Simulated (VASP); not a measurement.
# BaZnPF (P4/nmm) in VASP: further runs, part 2 of 2

VASP 6.6.1. Earlier steps stand in the parts before.

### Step 3. Single point, PBE (22.06 Å³/atom)

This run uses another cell than the first one, of 22.06 Å³/atom.

INCAR reads:

```
SYSTEM = BaZnPF
PREC = Accurate ; ENCUT = 520
EDIFF = 1E-6 ; ISMEAR = 0
SIGMA = 0.01 ; LREAL = .False.
LASPH = .True. ; NELM = 100
ALGO = Normal ; ISIF = 2
LWAVE = .False. ; LCHARG = .True.
GGA = PE ; LELF = .True.
LVHAR = .True. ; NBANDS = 44
LUSENCCL = .False.
```

KPOINTS reads:

```
regular mesh
0
Gamma
  3 3 2
  0 0 0
```

POSCAR reads:

```
BaZnPF
1.0
    4.2643448557      0.0000000000      0.0000000000
    0.0000000000      4.2643448557      0.0000000000
    0.0000000000      0.0000000000      9.7031866904
Ba Zn P F
2 2 2 2
Direct
    0.5000000000      0.0000000000      0.3344537682
    0.0000000000      0.5000000000      0.6655462318
    0.5000000000      0.5000000000      0.0000000000
    0.0000000000      0.0000000000      0.0000000000
    0.0000000000      0.5000000000      0.1426964529
    0.5000000000      0.0000000000      0.8573035471
    0.5000000000      0.5000000000      0.5000000000
    0.0000000000      0.0000000000      0.5000000000
```

Potentials or basis: VASP PAW PBE potentials, release 64 (Ba_sv, Zn, P, F).

Started as:

```
cat potpaw_PBE.64/Ba_sv/POTCAR potpaw_PBE.64/Zn/POTCAR potpaw_PBE.64/P/POTCAR potpaw_PBE.64/F/POTCAR > POTCAR
mpirun -np 1 vasp_std > vasp.out
```

OUTCAR:

```text
SYSTEM = BaZnPF
   PREC = Accurate
   ENCUT = 520
   EDIFF = 1E-6
   ISMEAR = 0
   LREAL = .False.
   LASPH = .True.
   NELM = 100
   ISIF = 2
   GGA = PE

 ion  position               nearest neighbor table
   1  0.500  0.000  0.334-   7 2.67   8 2.67   7 2.67   8 2.67   5 3.54   5 3.54   5 3.54   5 3.54
                             4 3.88   3 3.88   4 3.88   3 3.88   2 4.41   2 4.41   2 4.41   2 4.41
   2  0.000  0.500  0.666-   7 2.67   8 2.67   8 2.67   7 2.67   6 3.54   6 3.54   6 3.54   6 3.54
                             3 3.88   4 3.88   4 3.88   3 3.88   1 4.41   1 4.41   1 4.41   1 4.41
   3  0.500  0.500  0.000-   5 2.54   6 2.54   6 2.54   5 2.54   4 3.02   4 3.02   4 3.02   4 3.02
                             2 3.88   1 3.88   2 3.88   1 3.88
   4  0.000  0.000  0.000-   5 2.54   6 2.54   5 2.54   6 2.54   3 3.02   3 3.02   3 3.02   3 3.02
                             1 3.88   2 3.88   2 3.88   1 3.88
   5  0.000  0.500  0.143-   3 2.54   4 2.54   4 2.54   3 2.54   1 3.54   1 3.54   1 3.54   1 3.54

   6  0.500  0.000  0.857-   3 2.54   4 2.54   3 2.54   4 2.54   2 3.54   2 3.54   2 3.54   2 3.54

   7  0.500  0.500  0.500-   1 2.67   2 2.67   1 2.67   2 2.67
   8  0.000  0.000  0.500-   1 2.67   2 2.67   2 2.67   1 2.67

  LATTYP: Found a simple tetragonal cell.
 ALAT       =     4.2643448557
 C/A-ratio  =     2.2754226074

  Lattice vectors:

 A1 = (   4.2643448557,   0.0000000000,   0.0000000000)
 A2 = (   0.0000000000,   4.2643448557,   0.0000000000)
 A3 = (   0.0000000000,   0.0000000000,   9.7031866904)

Analysis of symmetry for initial positions (statically):
=====================================================================
 Subroutine PRICEL returns:
 Original cell was already a primitive cell.

 Routine SETGRP: Setting up the symmetry group for a
 simple tetragonal supercell.

 Subroutine GETGRP returns: Found 16 space group operations
 (whereof  8 operations were pure point group operations)
 out of a pool of 16 trial point group operations.

The static configuration has the point symmetry D_2d.
 The point group associated with its full space group is D_4h.

Analysis of symmetry for dynamics (positions and initial velocities):
=====================================================================
 Subroutine PRICEL returns:
 Original cell was already a primitive cell.

 Routine SETGRP: Setting up the symmetry group for a
 simple tetragonal supercell.

 Subroutine GETGRP returns: Found 16 space group operations
 (whereof  8 operations were pure point group operations)
 out of a pool of 16 trial point group operations.

The dynamic configuration has the point symmetry D_2d.
 The point group associated with its full space group is D_4h.

 Subroutine INISYM returns: Found 16 space group operations
 (whereof  8 operations are pure point group operations),
 and found     1 'primitive' translations

----------------------------------------------------------------------------------------

                                     Primitive cell

  volume of cell :     176.4489

  direct lattice vectors                    reciprocal lattice vectors
     4.264344856  0.000000000  0.000000000     0.234502610  0.000000000  0.000000000
     0.000000000  4.264344856  0.000000000     0.000000000  0.234502610  0.000000000
     0.000000000  0.000000000  9.703186690     0.000000000  0.000000000  0.103058926

[... 57 lines left out ...]
  0.333333  0.333333  0.500000      4.000000
   k-points           NKPTS =      6   k-points in BZ     NKDIM =      6   number of bands    NBANDS=     44
   number of dos      NEDOS =    301   number of ions     NIONS =      8
   total plane-waves  NPLWV =  73728
   dimension x,y,z NGX =    32 NGY =   32 NGZ =   72
   dimension x,y,z NGXF=    64 NGYF=   64 NGZF=  144
   ions per type =               2   2   2   2
   NGX,Y,Z   is equivalent  to a cutoff of  12.48, 12.48, 12.34 a.u.
   NGXF,Y,Z  is equivalent  to a cutoff of  24.95, 24.95, 24.67 a.u.
 SYSTEM =  BaZnPF
   PREC   = accura    normal or accurate (medium, high low for compatibility)
   ISTART =      0    job   : 0-new  1-cont  2-samecut
   ICHARG =      2    charge: 1-file 2-atom 10-const
   ISPIN  =      1    spin polarized calculation?
   LNONCOLLINEAR =      F non collinear calculations
   LSORBIT =      F    spin-orbit coupling
   LASPH  =      T    aspherical Exc in radial PAW
   ENCUT  =  520.0 eV  38.22 Ry    6.18 a.u.   7.93  7.93 18.04*2*pi/ulx,y,z
   NELM   =    100;   NELMIN=  2; NELMDL= -5     # of ELM steps
   EDIFF  = 0.1E-05   stopping-criterion for ELM
   LREAL  =      F    real-space projection
   EDIFFG = 0.1E-04   stopping-criterion for IOM
   NSW    =      0    number of steps for IOM
   IBRION =     -1    ionic relax: 0-MD 1-quasi-New 2-CG
   NFREE  =      0    steps in history (QN), initial steepest desc. (CG)
   ISIF   =      2    stress and relaxation
   ISYM   =      2    0-nonsym 1-usesym 2-fastsym
   POTIM  = 0.5000    time-step for ionic-motion
   TEBEG  =    0.0;   TEEND  =   0.0 temperature during run
   PSTRESS=    0.0 pullay stress
   NELECT =      68.0000    total number of electrons
   NUPDOWN=      -1.0000    fix difference up-down
   EMIN   =  10.00;   EMAX   =-10.00  energy-range for DOS
   EFERMI =   0.00;   METHOD = LEGACY
   ISMEAR =     0;   SIGMA  =   0.01  broadening in eV -4-tet -1-fermi 0-gaus
   EFERMI_NEDOS =   21; number of points for ismear=-14 and -15
   IALGO  =     38    algorithm
   IMIX   =      4    mixing-type and parameters
     AMIX     =   0.40;   BMIX     =  1.00
     AMIX_MAG =   1.60;   BMIX_MAG =  1.00
  volume/ion in A,a.u.               =      22.06       148.84
  Fermi-wavevector in a.u.,A,eV,Ry     =   1.191347  2.251319 19.310840  1.419307
  Thomas-Fermi vector in A             =   2.327410
   LORBIT       =      0    0 simple, 1 ext, 2 COOP (PROOUT), +10 PAW based schemes
   GGA     = PE    functional components
   LHFCALC =     F    Hartree Fock is set to
   AEXX    =    0.0000 exact exchange contribution
   IVDW    =     0    specifies the selected vdW correction
   LEPSILON=     F    determine dielectric tensor
   LRPA    =     F    only Hartree local field effects (RPA)
 non-spin polarized calculation
 Gauss-broadening in eV      SIGMA  =   0.01
  energy-cutoff  :      520.00
  volume of cell :      176.45
 maximum number of plane-waves:      4771
 NGX is ok and might be reduce to    32
   NGX = 15   NGY = 15   NGZ = 37

 number of electron      68.0000038 magnetization

 Free energy of the ion-electron system (eV)
  ---------------------------------------------------
  ext. energy  EPLUGINS =         0.00000000
  ---------------------------------------------------
  free energy    TOTEN  =       -35.05396065 eV

  energy without entropy =      -35.05396065  energy(sigma->0) =      -35.05396065

 E-fermi :   2.9340     XC(G=0):  -9.3551

 val. band max:        2.8863183652   @ k =   0.0000   0.0000   0.0000
 cond. band min:       3.2004993734   @ k =   0.0000   0.0000   0.0000
 fundamental gap:      0.3141810082
 Fermi energy:         2.9340299184

 k-point     1 :       0.0000    0.0000    0.0000
  band No.  band energies     occupation
      1     -24.8653      2.00000
      2     -24.7227      2.00000
      3     -20.7323      2.00000
      4     -20.6022      2.00000
      5      -9.9594      2.00000
      6      -9.9518      2.00000
[... 271 lines left out ...]
     43       8.1115      0.00000
     44       8.2620      0.00000

------------------------ aborting loop because EDIFF is reached ----------------------------------------

  FORCE on cell =-STRESS in cart. coord.  units (eV):
  Direction    XX          YY          ZZ          XY          YZ          ZX
  --------------------------------------------------------------------------------------
  -------------------------------------------------------------------------------------
  Total       -2.0768807     -2.0768807     -2.2126598      0.0000000      0.0000000     -0.0000000
  in kB      -18.8583246    -18.8583246    -20.0912152      0.0000000      0.0000000     -0.0000000
  external PRESSURE =     -19.2692881 kB  Pullay stress =       0.0000000 kB

 VOLUME and BASIS-vectors are now :
 -----------------------------------------------------------------------------
  energy-cutoff  :      520.00
  volume of cell :      176.45
      direct lattice vectors                 reciprocal lattice vectors
     4.264344856  0.000000000  0.000000000     0.234502610  0.000000000  0.000000000
     0.000000000  4.264344856  0.000000000     0.000000000  0.234502610  0.000000000
     0.000000000  0.000000000  9.703186690     0.000000000  0.000000000  0.103058926

 POSITION                                       TOTAL-FORCE (eV/Angst)
 -----------------------------------------------------------------------------------
      2.13217      0.00000      3.24527        -0.000000     -0.000000     -0.279946
      0.00000      2.13217      6.45792        -0.000000      0.000000      0.279946
      2.13217      2.13217      0.00000         0.000000      0.000000      0.000000
      0.00000      0.00000      0.00000        -0.000000     -0.000000      0.000000
      0.00000      2.13217      1.38461        -0.000000     -0.000000      0.147550
      2.13217      0.00000      8.31858        -0.000000      0.000000     -0.147550
      2.13217      2.13217      4.85159        -0.000000      0.000000      0.000000
      0.00000      0.00000      4.85159         0.000000     -0.000000      0.000000
 -----------------------------------------------------------------------------------
    total drift:                                0.000000     -0.000000     -0.000000

  FREE ENERGIE OF THE ION-ELECTRON SYSTEM (eV)
  ---------------------------------------------------
  free  energy   TOTEN  =       -35.0539606537 eV

  energy  without entropy=      -35.0539606537  energy(sigma->0) =      -35.05396065
```

It used 29 s of CPU time on 1 × NVIDIA H100 80GB with 1 thread of AMD EPYC 7R13 Processor (Zen 3), on a shared host.

What came out:

| Quantity | Value |
| --- | --- |
| Free energy | -35.0540 eV |
| Pressure | -1.9 GPa |
| Largest force | 0.280 eV/Å |
| Band gap on the k mesh | 0.31 eV |

Forces on the atoms (eV/Å):
```
Ba   0.000  0.000 -0.280
Ba   0.000  0.000  0.280
Zn   0.000  0.000  0.000
Zn   0.000  0.000  0.000
P    0.000  0.000  0.148
P    0.000  0.000 -0.148
F    0.000  0.000  0.000
F    0.000  0.000  0.000
```

Stress tensor (GPa, compression positive):
```
-1.89  0.00  0.00
 0.00 -1.89  0.00
 0.00  0.00 -2.01
```

Caveat: the k points lie up to 0.49 Å⁻¹ apart; spin-orbit coupling is left out, which moves the levels of the heavy elements; an odd mesh through Γ misses points on the zone boundary, where band edges can lie.
